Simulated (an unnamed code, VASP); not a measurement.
# Cross-check of TaP between VASP and the unnamed code, part 3 of 3

Wanted: the spread between two codes on one cell, functional and k mesh. The cell is taken from a series of runs on this material, whose earlier steps may have relaxed, scaled, displaced or heated it; both programs get it as it stands.

VASP 6.6.1 and the unnamed code.

So far: Starting point; VASP: zone-centre phonons, PBEsol.

### Step 3. The unnamed code: zone-centre phonons, PBEsol

Level of this step: the unnamed code beside VASP: Kohn-Sham DFT, plane waves, PBEsol (unnamed code).

The unnamed code runs on its default PAW (the set named soft_2) files.

The same cell, functional, mesh and smearing now go to the unnamed code, which takes its cutoff from its data sets.

input.yaml reads:

```yaml
crystal:
  lattice:
    - [-1.6546807692, 1.6546807692, 5.6393364457]
    - [1.6546807692, -1.6546807692, 5.6393364457]
    - [1.6546807692, 1.6546807692, -5.6393364457]
  atoms:
    - { symbol: Ta, position: [0.7493715407, 0.2493715407, 0.5] }
    - { symbol: Ta, position: [0.9993715407, 0.9993715407, 0.0] }
    - { symbol: P, position: [0.1666304493, 0.6666304493, 0.5] }
    - { symbol: P, position: [0.4166304493, 0.4166304493, 0.0] }
kpoints:
  mp_grid: { grid: [6, 6, 6] }
hamiltonian:
  xc: pbesol
scf:
  occupations: { method: methfessel_paxton, width: 0.2 }
output:
  eigenvalues: true
phonons:
  method: dfpt
  qmesh: [2, 2, 2]
  temperatures: { t_max: 1000, t_step: 50 }
  qpath:
    path:
      - [[0.0, 0.0, 0.0], [0.0, 0.0, 0.5], [0.25, 0.25, 0.25], [0.0, 0.5, 0.0], [0.0, 0.0, 0.0], [0.5, 0.5, -0.5], [0.27152348, 0.72847652, -0.27152348]]
      - [[-0.27152348, 0.27152348, 0.27152348], [0.0, 0.0, 0.0]]
      - [[0.0, 0.0, 0.5], [-0.04304695, 0.04304695, 0.5]]
      - [[0.5, 0.5, -0.04304695], [0.5, 0.5, -0.5]]
    npoints: 10
```

On the command line:

```console
$ dft run input.yaml --threads 4 --pin off --max-ram 10240MiB --backend cpu --events-out ev --progress --plain --runs-dir out
```

Numbers of over 12 decimals in the logs are rounded to 6 here.

The program printed:

```text
Warning: phonons: the dynamical matrix that this run interpolates holds no multipole term above the dipole-dipole one, and a site of this crystal is no centre of inversion, so its interpolated transverse optical and acoustic branches and sound speeds can stay off near Gamma, and the density of states and the thermodynamics with them. What a run solves at a wave vector of phonons.qpoints, Gamma apart, where the deck admits one, is free of this, and under fd what a larger phonons.supercell samples
Engine: dft, aarch64-unknown-linux-gnu
Pseudopotentials: kind: paw
Pseudopotential: Ta, paw, valence charge 13, recommended cutoff 420 eV (normal), Ta.paw
Pseudopotential: P, paw, valence charge 5, recommended cutoff 420 eV (normal), P.paw
Functional definition: PBEsol
  exchange = pbesol_x
  correlation = pbesol_c
Crystal: 4 atoms, lattice volume = 61.761 Å³
Basis set: ecut = 420 eV, 1215 PW (Γ), exchange–correlation on 96×96×96 points (8 copies of the dense FFT grid, shifted against one another)
Bands: 22, of which v1, the nominal top of the filled ones, is band 18 counted from 1 (17 counted from 0)
Symmetry: 8 space group operations
k-points: 30 of 216 (time reversal used)
Non-local potential: Ta, projectors of the file, l = 0: 3, l = 1: 2, l = 2: 2, l = 3: 1
Non-local potential: P, projectors of the file, l = 0: 2, l = 1: 2, l = 2: 2
PAW form: soft (Blöchl's): semilocal exchange-correlation on the pseudo side does not see the compensation charge
PAW frozen core: Ta, regenerated for the run's functional, and the local potential with it (the file was generated under x = pbe(κ = 0.804, μ = 0.219515), c = pbe(β = 0.066725))
PAW frozen core: P, regenerated for the run's functional, and the local potential with it (the file was generated under x = pbe(κ = 0.804, μ = 0.219515), c = pbe(β = 0.066725))
PAW one-centre angular grid: Ta, 590 points (default); XC on 64 Gauss nodes
PAW one-centre angular grid: P, 110 points (default); XC on 64 Gauss nodes
Initial density: superposition of atomic densities (neutral atoms: chi_scale 0, normalization atom), corrected by the library's trained network
Initial wavefunctions: pseudopotential atomic-orbital guess
Functional: x = pbesol(κ = 0.804, μ = 0.123457), c = pbesol(β = 0.046)
SCF iter   1: F=—  HF=-21097.191955 eV  |F-HF|=—  |Δ(HF+E_count)|=         —  Δρ=7.46e-3  dr2=1.85e-2  ethr=1.77e-3  ⟨swp⟩=5.1  Hψ=3144  notcnv=0
preconditioner: auto → none  [insulator: Δε(μ)=0.145 eV  Ē_g=7.296 eV  σ=0.200 eV  W_gap=0.56  n_scr=12 (ndim 8)  ℏωp=21.1 eV  f_vac=0.000  D(μ)=0.69/eV (n_scr^D=2)  ε∞_Penn≈9.4]
SCF iter   2: F=—  HF=-21097.189980 eV  |F-HF|=—  |Δ(HF+E_count)|=   1.97e-3  S|Δr|=    0.00e0  Δρ=3.40e-3  dr2=2.68e-3  ethr=5.14e-5  ⟨swp⟩=2.5  Hψ=1288  notcnv=0
SCF iter   3: F=—  HF=-21097.190307 eV  |F-HF|=—  |Δ(HF+E_count)|=   3.27e-4  S|Δr|=    0.00e0  Δρ=7.22e-4  dr2=1.48e-4  ethr=7.44e-6  ⟨swp⟩=1.0  Hψ=660  notcnv=0
SCF iter   4: F=—  HF=-21097.190324 eV  |F-HF|=—  |Δ(HF+E_count)|=   1.72e-5  S|Δr|=    0.00e0  Δρ=7.39e-5  dr2=1.41e-6  ethr=4.12e-7  ⟨swp⟩=2.0  Hψ=904  notcnv=0
SCF iter   5: F=—  HF=-21097.190306 eV  |F-HF|=—  |Δ(HF+E_count)|=   1.79e-5  S|Δr|=    0.00e0  Δρ=1.53e-5  dr2=6.02e-8  ethr=3.93e-9  ⟨swp⟩=2.6  Hψ=1122  notcnv=0
SCF iter   6: F=—  HF=-21097.190306 eV  |F-HF|=—  |Δ(HF+E_count)|=   1.14e-8  S|Δr|=    0.00e0  Δρ=2.72e-6  dr2=2.31e-9  ethr=1.67e-10  ⟨swp⟩=2.0  Hψ=946  notcnv=0
SCF iter   7: F=—  HF=-21097.190306 eV  |F-HF|=—  |Δ(HF+E_count)|=  1.82e-11  S|Δr|=    0.00e0  Δρ=3.96e-7  dr2=5.29e-11  ethr=6.41e-12  ⟨swp⟩=2.3  Hψ=1142  notcnv=0
SCF iter   8: F=-21097.190306 eV  HF=-21097.190306 eV  |F-HF|=3.64e-12  |Δ(HF+E_count)|=  3.64e-12  S|Δr|=    0.00e0  Δρ=7.80e-8  dr2=1.61e-12  ethr=1.00e-12  ⟨swp⟩=6.1  Hψ=3165  notcnv=0
SCF 1 converged in 8 iterations: F = -21097.190306 eV  dr2 = 1.61e-12
  greatest PAW one-centre occupation: 1.000 electrons in one spin orbital (limit 2), on the Ta atom at site 1 (counted from 0), in its partial waves of l = 0
Initial density: read from a saved state, or passed on in memory by an earlier SCF of this step, an earlier step, the calling program or the single point that the run made first
iter 1 solved again at ethr=1.66e-8 eV; its pass at ethr=3.10e-3 eV (dr2=5.99e-6 eV) is discarded
SCF iter   1: F=—  HF=-21097.190321 eV  |F-HF|=—  |Δ(HF+E_count)|=         —  Δρ=1.55e-7  dr2=1.40e-11  ethr=1.66e-8  ⟨swp⟩=4.1  Hψ=5520  notcnv=0
eigensolver tolerance schedule: the retry pair's looser diagonalisation over-reported the residual by 427612.98 of it (diagonalisation noise at an unbounded share of the residual, at the tolerance the schedule requests for it); recorded, not acted on — ethr = c·dr2/N_el stays at c = 1.0e-1
preconditioner: auto → none  [insulator: Δε(μ)=0.127 eV  Ē_g=7.274 eV  σ=0.200 eV  W_gap=0.50  n_scr=12 (ndim 8)  ℏωp=21.1 eV  f_vac=0.000  D(μ)=0.73/eV (n_scr^D=2)  ε∞_Penn≈9.4]
SCF iter   2: F=—  HF=-21097.190306 eV  |F-HF|=—  |Δ(HF+E_count)|=   1.45e-5  S|Δr|=    0.00e0  Δρ=1.05e-7  dr2=9.83e-12  ethr=1.00e-12  ⟨swp⟩=2.7  Hψ=2645  notcnv=0
SCF iter   3: F=-21097.190306 eV  HF=-21097.190306 eV  |F-HF|=3.64e-12  |Δ(HF+E_count)|=  3.64e-12  S|Δr|=    0.00e0  Δρ=6.04e-8  dr2=2.53e-12  ethr=1.00e-12  ⟨swp⟩=1.0  Hψ=1440  notcnv=0
SCF 2 converged in 3 iterations: F = -21097.190306 eV  dr2 = 2.53e-12
k-points: 68 of 216 (irreducible under 2 space group operations, time reversal used)
iter 1 solved again at ethr=1.38e-7 eV; its pass at ethr=3.10e-3 eV (dr2=4.96e-5 eV) is discarded
SCF iter   1: F=—  HF=-21097.191018 eV  |F-HF|=—  |Δ(HF+E_count)|=         —  Δρ=3.25e-4  dr2=4.93e-5  ethr=1.38e-7  ⟨swp⟩=3.0  Hψ=10670  notcnv=0  defer=135
preconditioner: auto → none  [insulator: Δε(μ)=0.127 eV  Ē_g=7.274 eV  n_scr=12 (ndim 8)  ℏωp=21.1 eV  f_vac=0.000  ε∞_Penn≈9.4]
SCF iter   2: F=—  HF=-21097.191008 eV  |F-HF|=—  |Δ(HF+E_count)|=   9.83e-6  Δρ=1.47e-4  dr2=9.09e-6  ethr=1.37e-7  ⟨swp⟩=2.0  Hψ=2176  notcnv=0  defer=130
SCF iter   3: F=—  HF=-21097.191006 eV  |F-HF|=—  |Δ(HF+E_count)|=   2.01e-6  Δρ=7.52e-5  dr2=1.64e-6  ethr=2.53e-8  ⟨swp⟩=2.0  Hψ=2176  notcnv=0  defer=33
SCF iter   4: F=—  HF=-21097.190989 eV  |F-HF|=—  |Δ(HF+E_count)|=   1.71e-5  Δρ=2.98e-5  dr2=2.61e-7  ethr=4.56e-9  ⟨swp⟩=1.4  Hψ=1632  notcnv=0  defer=6
SCF iter   5: F=—  HF=-21097.190989 eV  |F-HF|=—  |Δ(HF+E_count)|=   4.52e-8  Δρ=5.88e-6  dr2=9.26e-9  ethr=7.24e-10  ⟨swp⟩=2.8  Hψ=2219  notcnv=0  defer=6
SCF iter   6: F=—  HF=-21097.190989 eV  |F-HF|=—  |Δ(HF+E_count)|=   1.16e-9  Δρ=6.13e-7  dr2=1.09e-10  ethr=2.57e-11  ⟨swp⟩=2.6  Hψ=2209  notcnv=0  defer=6
SCF iter   7: F=-21097.190989 eV  HF=-21097.190989 eV  |F-HF|=1.09e-11  |Δ(HF+E_count)|=  2.91e-11  Δρ=6.20e-8  dr2=1.20e-12  ethr=1.00e-12  ⟨swp⟩=3.8  Hψ=4538  notcnv=0
SCF 3 converged in 7 iterations: F = -21097.190989 eV  dr2 = 1.20e-12
NSCF: frozen V_eff on 68 k-points
NSCF: frozen V_eff on 30 k-points
[...]
DFPT response loops at q = (0, 0, 0) (fractional): preconditioner auto → Kerker (q_TF=auto, 2.494 Å⁻¹) (partly filled bands, converged f_vac=0.000); β = 1.00, the filter's whole step (`scf.mixing.beta` (0.50) is not read by the response loops under this deck's `scf.mixing.preconditioner`; to damp them name `kerker` or `kerker_dos`, under which they read `scf.mixing.beta`, and type it under 1.00, their step now; both keys bind the ground state too); Broyden in place of MSR1
NSCF: frozen V_eff on 136 k-points
DFPT response loops at q = (0, 0, -0.5) (fractional): mixed as the last ones told, above
NSCF: frozen V_eff on 136 k-points
DFPT response loops at q = (0, -0.5, 0) (fractional): mixed as the last ones told, above
NSCF: frozen V_eff on 92 k-points
DFPT response loops at q = (-0.5, -0.5, -0.5) (fractional): mixed as the last ones told, above
SCF converged after 8 iterations
Stability not checked: this state was not tested for a lower state beside it, because cold or Methfessel-Paxton smearing, or corrected tetrahedra, fill the levels in a way that the test cannot read (fill_not_monotonic; see scf.lower_state_search)
Free energy (F): -21097.190306 eV
Harris-Foulkes:  -21097.190306 eV  (|F-HF|=3.64e-12)
Internal energy: -21097.191131 eV  (E = F + TS)
E sigma→0 (E₀):  -21097.190513 eV
Entropy (-TS):   0.000824 eV (0.206 meV/atom)
Fermi energy:    16.204504 eV
Step filling:    the computed levels leave a gap of 0.1272 eV = 0.6 smearing widths at the electron count; against every level under it full and every level over it empty, smearing changes F+E_penalty+E_count by +0.696 meV and its σ→0 estimate by +0.490 meV
--- Per-component energies (eV) ---
  E_band       = -200.796070
  E_kinetic    = 882.451785
  E_local      = -1388.921761  (includes V_loc(G=0)·N_el)
  E_nonlocal   = 102.632526
  E_hartree    = 493.135544
  E_xc         = -561.405041
  E_vxc        = -536.071372  (∫ρ·V_xc dr)
  E_paw        = -17654.261856  (= ΣΔE_a)
  E_vpaw       = -247.158643  (= ΣTr[D̂ρ^β])
  E_aug_tail   = 0.000311  (compensation charges beyond the density's cutoff)
  E_ewald      = -2971.342124
  E_core_change = 0.519485  (= ΣΔE_core)
  E_smearing   = 0.000824  (= −TS)
  E_closure    = 0.000000  (closes the sum)
  Σ components = -21097.190306   (vs F -21097.190306, Δ=0.00e0)
--- Band table (eV; the first three rows and the last of 30) ---
  k-point 0: bands = [... 14 lower, 13.7074, 14.2503, 14.6345, 14.6345, 17.2886, 18.2876, 18.9117, 19.5472]
  k-point 1: bands = [... 14 lower, 13.0674, 14.3452, 15.1928, 15.3311, 16.6159, 16.6931, 18.6468, 19.6992]
  k-point 2: bands = [... 14 lower, 12.3392, 13.3702, 15.1166, 15.5258, 17.3726, 18.5713, 18.6191, 20.3704]
  k-point 29: bands = [... 14 lower, 13.2204, 13.2204, 15.3921, 15.3921, 17.7479, 17.7479, 19.1395, 19.1395]
--- Phonons (Γ-DFPT): 6 representative perturbations + reference (Σ response iterations 18) ---
  ASR residual: 2.837e-5 → 0.000e0 eV/Å²; symmetrization residual: 2.646e-6 eV/Å²
  ASR residual per site (eV/Å²): 1.24e-5 1.24e-5 2.84e-5 2.84e-5
  Γ frequencies (cm⁻¹): 0.00 0.00 0.00 141.74 141.74 184.67 333.32 333.32 361.22 361.22 372.29 406.93
--- Phonons (arbitrary-q DFPT): 4 irreducible q on the 2×2×2 mesh ---
  q = [0.0000, 0.0000, 0.0000] (star 1, of the zone-centre solve; hermiticity 2.92e-7, symmetrization 1.46e-14): -0.00 -0.00 0.00 141.74 141.74 184.67 333.32 333.32 361.22 361.22 372.29 406.93
  q = [0.0000, 0.0000, -0.5000] (star 2, 6 solved perturbations on 68 of 216 k-point pairs; hermiticity 2.41e-7, symmetrization 9.75e-14): 127.87 127.87 143.15 143.15 158.40 158.40 357.07 357.07 380.08 380.08 414.47 414.47
  q = [0.0000, -0.5000, 0.0000] (star 4, 12 solved perturbations on 68 of 216 k-point pairs; hermiticity 2.20e-7, symmetrization 8.78e-14): 124.92 142.68 152.28 162.96 173.80 178.86 311.76 342.91 369.37 382.94 390.63 434.70
  q = [-0.5000, -0.5000, -0.5000] (star 1, 6 solved perturbations on 46 of 216 k-point pairs; hermiticity 3.77e-7, symmetrization 9.02e-14): 75.01 75.01 123.53 123.53 130.72 130.72 334.67 334.67 373.50 373.50 383.29 383.29
  sum rule: each row above includes the acoustic sum rule's correction from the zone centre's row sums; it moved no ω² by more than (0.50 cm⁻¹)²
  mesh force constants: q→R imaginary residual 1.12e-17; ASR residual 2.837e-5 → 0.000e0 eV/Å²; symmetrization residual 1.421e-14 eV/Å²
  interpolated dispersion: 94 rows × 12 modes
  density of states and harmonic sums: on the 20×20×26 q-mesh, interpolated from the force constants of a 2×2×2 supercell (no non-analytic term)
  largest difference from the sums on the solved wave vectors: F 7.16e-2 eV, S 1.04e-4 and C_V 3.23e-5 eV/K
  zero-point energy: 0.191277 eV/cell   skipped modes (ω ≤ 0): 3   left out of the sums: 2.40e-5 of the cell's modes: C_V's classical limit lies that fraction below 3 k_B per atom; for a crystal, a wire or a layer, F and S can be off by more, and a phonons.interpolated_qmesh denser along its periods is the remedy for the sampling
```

Elapsed: 2 min, on 4 threads of Arm Neoverse V2, shared host; peak memory 0.79 GiB.

### Step 4. Differences

Known differences besides the potentials themselves: VASP's run holds the zone centre alone; the data sets hold 36 valence electrons in the unnamed code (on its default PAW (the set named soft_2) files) and 32 in VASP; the cutoff is 420 eV in the unnamed code and 500 eV in VASP; the unnamed code makes its cores anew for this functional, VASP keeps those of its PBE data sets. Total energies have different zeros and are not compared.

The two programs side by side:

```csv
quantity,unnamed code,VASP,difference
optical mode 1 to 2 (cm⁻¹),141.7,141.8,-0.04 %
optical mode 3 (cm⁻¹),184.7,185.1,-0.22 %
optical mode 4 to 5 (cm⁻¹),333.3,334.3,-0.29 %
optical mode 6 to 7 (cm⁻¹),361.2,362.9,-0.46 %
optical mode 8 (cm⁻¹),372.3,372.9,-0.18 %
optical mode 9 (cm⁻¹),406.9,408.2,-0.30 %
```

Modes are paired by rising frequency, not by their patterns, so a pair may set unlike modes beside each other; they are those without the splitting of longitudinal modes.

### Step 5. Outcome

- r.m.s. difference of the optical zone-centre modes, each program's sorted by frequency (zone-centre phonons, PBEsol): 1.0 cm⁻¹

What this shows: The r.m.s. difference of the optical zone-centre modes, each program's sorted by frequency is 1.0 cm⁻¹ (zone-centre phonons, PBEsol). The data sets hold unlike numbers of valence electrons (36 in the unnamed code and 32 in VASP), so part of the differences may come from the potentials. Such differences can come from data sets, numerical settings and the points named under the comparisons, not from the functional's error against experiment.

[Lines on the potential files, build, host, timing and source positions are cut from VASP's logs without a mark.]

[Logs are printed without paths, hosts, clocks, repeated set-up lines and the standing remarks that a program may print on its own settings, such as how far it seeks lower states.]

[Hosts, paths, dates, database ids (printed as entryN), source tags and the programs' standing remarks are cut or masked in the printed files.]

[VASP runs that did not converge can be left out without a line of their own.]
